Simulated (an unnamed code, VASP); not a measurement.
## Cross-check of NiTe2 (Melonite) between VASP and the unnamed code

One calculation is typed for both programs; each brings its own data sets. How far apart do they land? The cell is taken from a series of runs on this material, whose earlier steps may have relaxed, scaled, displaced or heated it; both programs get it as it stands.

Method: plane waves, with VASP 6.6.1 beside it; BLYP with D3(BJ), in the unnamed code.

### Step 1. The structure

The structure is trigonal, space group P-3m1 (No. 164). The conventional cell has a = 3.835 Å, b = 3.835 Å, c = 5.255 Å, α = 90.00°, β = 90.00°, γ = 120.00°. Ni has 6 Te at 2.57 Å nearest. Te has 3 Ni at 2.57 Å nearest. Farther neighbours and most contacts between anions are not listed.

### Step 2. VASP: relaxation of cell and atoms, BLYP with D3(BJ)

The relaxed volume is the usual yardstick between codes: in a stiff, nearly cubic crystal its relative difference is about their pressure difference at one cell divided by the bulk modulus.

Lines of VASP's logs that name or quote its potential files are left out.

INCAR

```
SYSTEM = NiTe2
PREC = Accurate
ENCUT = 600
EDIFF = 1E-07
NELM = 120
ISMEAR = 0
SIGMA = 0.1
LREAL = .FALSE.
ALGO = Normal
GGA = B5
ALDAX = 1
AGGAX = 1
AGGAC = 1
ALDAC = 0
IVDW = 12
VDW_S6 = 1
VDW_S8 = 2.6996
VDW_A1 = 0.4298
VDW_A2 = 4.2359
NBANDS = 17
LASPH = .TRUE.
LORBIT = 11
LWAVE = .FALSE.
LCHARG = .FALSE.
ISIF = 3
IBRION = 2
NSW = 80
EDIFFG = -0.005
GGA_COMPAT = .FALSE.
NELMIN = 4
KPAR = 2
```

POSCAR

```
NiTe2
1.0
    3.8350000000      0.0000000000      0.0000000000
   -1.9175000000      3.3212070000      0.0000000000
    0.0000000000      0.0000000000      5.2550000000
Ni Te
1 2
Direct
    0.0000000000      0.0000000000      0.0000000000
    0.3333333333      0.6666666667      0.2500000000
    0.6666666667      0.3333333333      0.7500000000
```

KPOINTS

```
Automatic mesh
0
Gamma
12 12 8
0 0 0
```

The projector-augmented-wave data sets are Ni and Te (PBE family, release 64).

Started as:

```bash
mpirun -np 2 vasp_std
```

Numbers of over 12 decimals in the logs are rounded to 6 here.

The log of the run:

```text
[banner, memory and clock lines left out]
running    2 mpi-ranks, on    1 nodes
 distrk:  each k-point on    1 cores,    2 groups
 distr:  one band on    1 cores,    1 groups

 POSCAR found type information on POSCAR NiTe
 POSCAR found :  2 types and       3 ions
|                                                                             |
|               ----> ADVICE to this user running VASP <----                  |
|                                                                             |
|     You enforced a specific xc type in the INCAR file but a different       |
|     [... a line on the potential file left out ...]
|     I HOPE YOU KNOW WHAT YOU ARE DOING!                                     |
|                                                                             |

 LDA part: xc-table for (Slater(with rela. corr.)+VWN5), standard interpolation
 POSCAR, INCAR and KPOINTS ok, starting setup
 FFT: planning ... GRIDC
 FFT: planning ... GRID_SOFT
 FFT: planning ... GRID
 WAVECAR not read
 entering main loop
       N       E                     dE             d eps       ncg     rms          rms(c)
DAV:   1     0.122932502217E+03    0.12293E+03   -0.10033E+04  4454   0.135E+03
DAV:   2    -0.214858935506E+01   -0.12508E+03   -0.12074E+03  4742   0.253E+02
DAV:   3    -0.105664529337E+02   -0.84179E+01   -0.81751E+01  5619   0.719E+01
DAV:   4    -0.107677667617E+02   -0.20131E+00   -0.20030E+00  5618   0.103E+01
DAV:   5    -0.107729249827E+02   -0.51582E-02   -0.51580E-02  6199   0.169E+00    0.134E+01
DAV:   6    -0.142260788045E+02   -0.34532E+01   -0.31707E+01  4668   0.108E+02    0.193E+01
DAV:   7    -0.100553184235E+02    0.41708E+01   -0.76325E+00  5619   0.692E+01    0.504E+00
DAV:   8    -0.100948452471E+02   -0.39527E-01   -0.20430E+00  5782   0.241E+01    0.441E+00
DAV:   9    -0.996941920671E+01    0.12543E+00   -0.67146E-01  4961   0.145E+01    0.120E+00
DAV:  10    -0.997030763092E+01   -0.88842E-03   -0.21356E-02  4830   0.105E+00    0.899E-01
DAV:  11    -0.997004580327E+01    0.26183E-03   -0.15692E-03  5961   0.459E-01    0.283E-01
DAV:  12    -0.997004764943E+01   -0.18462E-05   -0.20006E-04  5209   0.896E-02    0.121E-01
DAV:  13    -0.997001918678E+01    0.28463E-04   -0.47291E-05  5694   0.121E-01    0.584E-02
DAV:  14    -0.997001121712E+01    0.79697E-05   -0.31891E-05  6233   0.745E-02    0.106E-02
DAV:  15    -0.997001138952E+01   -0.17240E-06   -0.55442E-06  6554   0.266E-02    0.332E-03
DAV:  16    -0.997001156493E+01   -0.17542E-06   -0.46606E-07  4638   0.100E-02    0.207E-03
DAV:  17    -0.997001150025E+01    0.64681E-07   -0.57391E-08  2387   0.444E-03
   1 F= -.13430801E+02 E0= -.13426064E+02  d E =-.134308E+02
[... from here on, the cycles between the ionic steps are left out ...]
   2 F= -.13440452E+02 E0= -.13435387E+02  d E =-.965129E-02
   3 F= -.13441889E+02 E0= -.13436912E+02  d E =-.110888E-01
   4 F= -.13448730E+02 E0= -.13443798E+02  d E =-.684075E-02
   5 F= -.13451596E+02 E0= -.13447571E+02  d E =-.970704E-02
   6 F= -.13453743E+02 E0= -.13449251E+02  d E =-.118535E-01
   7 F= -.13453785E+02 E0= -.13449348E+02  d E =-.118956E-01
   8 F= -.13454105E+02 E0= -.13449620E+02  d E =-.319812E-03
   9 F= -.13454132E+02 E0= -.13449629E+02  d E =-.347423E-03
  10 F= -.13454127E+02 E0= -.13449619E+02  d E =0.494163E-05
 trial-energy change:    0.000005  1 .order    0.000004   -0.000148    0.000157
 step:   0.6614(harm=  0.6654)  dis= 0.00049  next Energy=   -13.454168 (dE=-0.357E-04)
 bond charge predicted
       N       E                     dE             d eps       ncg     rms          rms(c)
DAV:   1    -0.996312575350E+01   -0.47992E-02   -0.64759E-03  4779   0.123E+00    0.240E-01
DAV:   2    -0.996612738863E+01   -0.30016E-02   -0.20755E-02  4865   0.288E+00    0.580E-01
DAV:   3    -0.996259856164E+01    0.35288E-02   -0.12088E-02  4785   0.221E+00    0.479E-02
DAV:   4    -0.996255754976E+01    0.41012E-04   -0.25991E-04  4623   0.131E-01    0.182E-02
DAV:   5    -0.996255546643E+01    0.20833E-05   -0.10455E-05  6742   0.463E-02    0.107E-02
DAV:   6    -0.996255509499E+01    0.37144E-06   -0.15302E-06  4918   0.124E-02    0.306E-03
DAV:   7    -0.996255508241E+01    0.12578E-07   -0.23807E-07  3346   0.902E-03
  11 F= -.13454167E+02 E0= -.13449662E+02  d E =-.351113E-04
 curvature:  -0.42 expect dE=-0.135E-05 dE for cont linesearch -0.124E-07
 trial: gam= 0.07907 g(F)=  0.124E-05 g(S)=  0.194E-05 ort =-0.201E-05 (trialstep = 0.123E+01)
 search vector abs. value=  0.373E-05
 reached required accuracy - stopping structural energy minimisation
```

Parts of OUTCAR (step 2):

```text
ion  position               nearest neighbor table
   1  0.000  0.000  0.000-   2 2.57   3 2.57   3 2.57   2 2.57   3 2.57   2 2.57
   2  0.333  0.667  0.250-   1 2.57   1 2.57   1 2.57   3 3.44   3 3.44   3 3.44   3 3.44   3 3.44
                             3 3.44
   3  0.667  0.333  0.750-   1 2.57   1 2.57   1 2.57   2 3.44   2 3.44   2 3.44   2 3.44   2 3.44
                             2 3.44

  LATTYP: Found a hexagonal cell.
 ALAT       =     3.8350000000
 C/A-ratio  =     1.3702737940

 Subroutine GETGRP returns: Found 12 space group operations
 (whereof 12 operations were pure point group operations)

The static configuration has the point symmetry D_3d.

 Found    131 irreducible k-points:

   k-points           NKPTS =    131   k-points in BZ     NKDIM =    131   number of bands    NBANDS=     17

   dimension x,y,z NGX =    32 NGY =   32 NGZ =   42
   dimension x,y,z NGXF=    64 NGYF=   64 NGZF=   84

   ENCUT  =  600.0 eV  44.10 Ry    6.64 a.u.   7.66  7.66 10.50*2*pi/ulx,y,z

   NELECT =      22.0000    total number of electrons

 k-points in reciprocal lattice and weights: Automatic mesh
   0.00000000  0.00000000  0.00000000       0.001
   0.08333333  0.00000000  0.00000000       0.005
   0.16666667  0.00000000  0.00000000       0.005
   0.25000000  0.00000000  0.00000000       0.005
   0.33333333  0.00000000  0.00000000       0.005
   0.41666667  0.00000000  0.00000000       0.005
   0.50000000  0.00000000  0.00000000       0.003
   0.08333333  0.08333333  0.00000000       0.005
   0.16666667  0.08333333  0.00000000       0.010
[...]
0.33333333  0.25000000  0.50000000       0.010
   0.33333333  0.33333333  0.50000000       0.002

 Edisp (eV)   -3.49580

 average (electrostatic) potential at core
       1 -82.7599       2 -86.2724       3 -86.2724

 E-fermi :   8.9376

 k-point     1 :       0.0000    0.0000    0.0000
  band No.  band energies     occupation
    ...
      4       5.3783      2.00000
      5       5.3783      2.00000
      6       6.8025      2.00000
      7       6.8025      2.00000
      8       7.2241      2.00000
      9       9.2119      0.00010
     10       9.2119      0.00010
     11       9.6595      0.00000
     12       9.6595      0.00000
     13      11.3767      0.00000
    ...

 k-point     2 :       0.0833    0.0000    0.0000
  band No.  band energies     occupation
    ...
      6       6.7521      2.00000
      7       6.7714      2.00000
      8       7.1863      2.00000
      9       8.4376      2.00000
     10       8.7412      1.99453
     11       9.5953      0.00000
     12      10.0762      0.00000
     13      11.3511      0.00000
     14      13.1609      0.00000
     15      14.6987      0.00000
    ...

 k-point     3 :       0.1667    0.0000    0.0000
  band No.  band energies     occupation
    ...
      6       6.4571      2.00000
      7       6.6822      2.00000
      8       7.0325      2.00000
      9       7.5949      2.00000
     10       8.1351      2.00000
     11       9.0224      0.23030
     12      10.5193      0.00000
     13      11.0453      0.00000
     14      13.6574      0.00000
     15      14.7744      0.00000
    ...

 Edisp (eV)   -3.49161

  Total       0.00744     0.00744     0.00315     0.00000    -0.00000     0.00000
  in kB       0.17932     0.17932     0.07602     0.00000    -0.00000     0.00000
  external pressure =        0.14 kB  Pullay stress =        0.00 kB

  energy-cutoff  :      600.00
  volume of cell :       66.48
      direct lattice vectors                 reciprocal lattice vectors
     3.862899149  0.000000000  0.000000000     0.258872925  0.149460372  0.000000000
    -1.931449575  3.345368363  0.000000000     0.000000000  0.298920744  0.000000000
     0.000000000 -0.000000000  5.144413857     0.000000000 -0.000000000  0.194385605

 POSITION                                       TOTAL-FORCE (eV/Angst)
 -----------------------------------------------------------------------------------
      0.00000     -0.00000      0.00000         0.000000      0.000000      0.000000
     -0.00000      2.23025      1.33513         0.000000      0.000000     -0.003586
      1.93145      1.11512      3.80929        -0.000000     -0.000000      0.003586
 -----------------------------------------------------------------------------------
    total drift:                                0.000000     -0.000000      0.000000

  FREE ENERGIE OF THE ION-ELECTRON SYSTEM (eV)
  ---------------------------------------------------
  free  energy   TOTEN  =       -13.4541674087 eV

  energy  without entropy=      -13.4451565579  energy(sigma->0) =      -13.44966198

 reached required accuracy - stopping structural energy minimisation

 total charge
# of ion       s       p       d       tot
------------------------------------------
    1        0.437   0.474   8.434   9.346
    2        1.421   1.901   0.062   3.384
    3        1.421   1.901   0.062   3.384
--------------------------------------------------
tot          3.279   4.277   8.558  16.114

[... 3 further parts left out ...]
```

CONTCAR:

```
NiTe2
   1.00000000000000
     3.8628991492222844    0.0000000000000000    0.0000000000000000
    -1.9314495746111422    3.3453683628550266    0.0000000000000000
     0.0000000000000000   -0.0000000000000000    5.1444138571139622
  Ni              Te
     1     2
Direct
     0.0000000000000000    0.0000000000000000    0.0000000000000000
     0.3333333332999970    0.6666666667000030    0.2595293964187732
     0.6666666667000030    0.3333333332999970    0.7404706035812266
```

This run has no spin polarisation, so a moment on Ni, if there is one, isn't seen.

(Continued in part 2 of 2.)

[Lines on the potential files, build, host, timing and source positions are cut from VASP's logs without a mark.]

[Logs are printed without paths, hosts, clocks, repeated set-up lines and the standing remarks that a program may print on its own settings, such as how far it seeks lower states.]

[Hosts, paths, dates, database ids (printed as entryN), source tags and the programs' standing remarks are cut or masked in the printed files.]

[VASP runs that did not converge can be left out without a line of their own.]
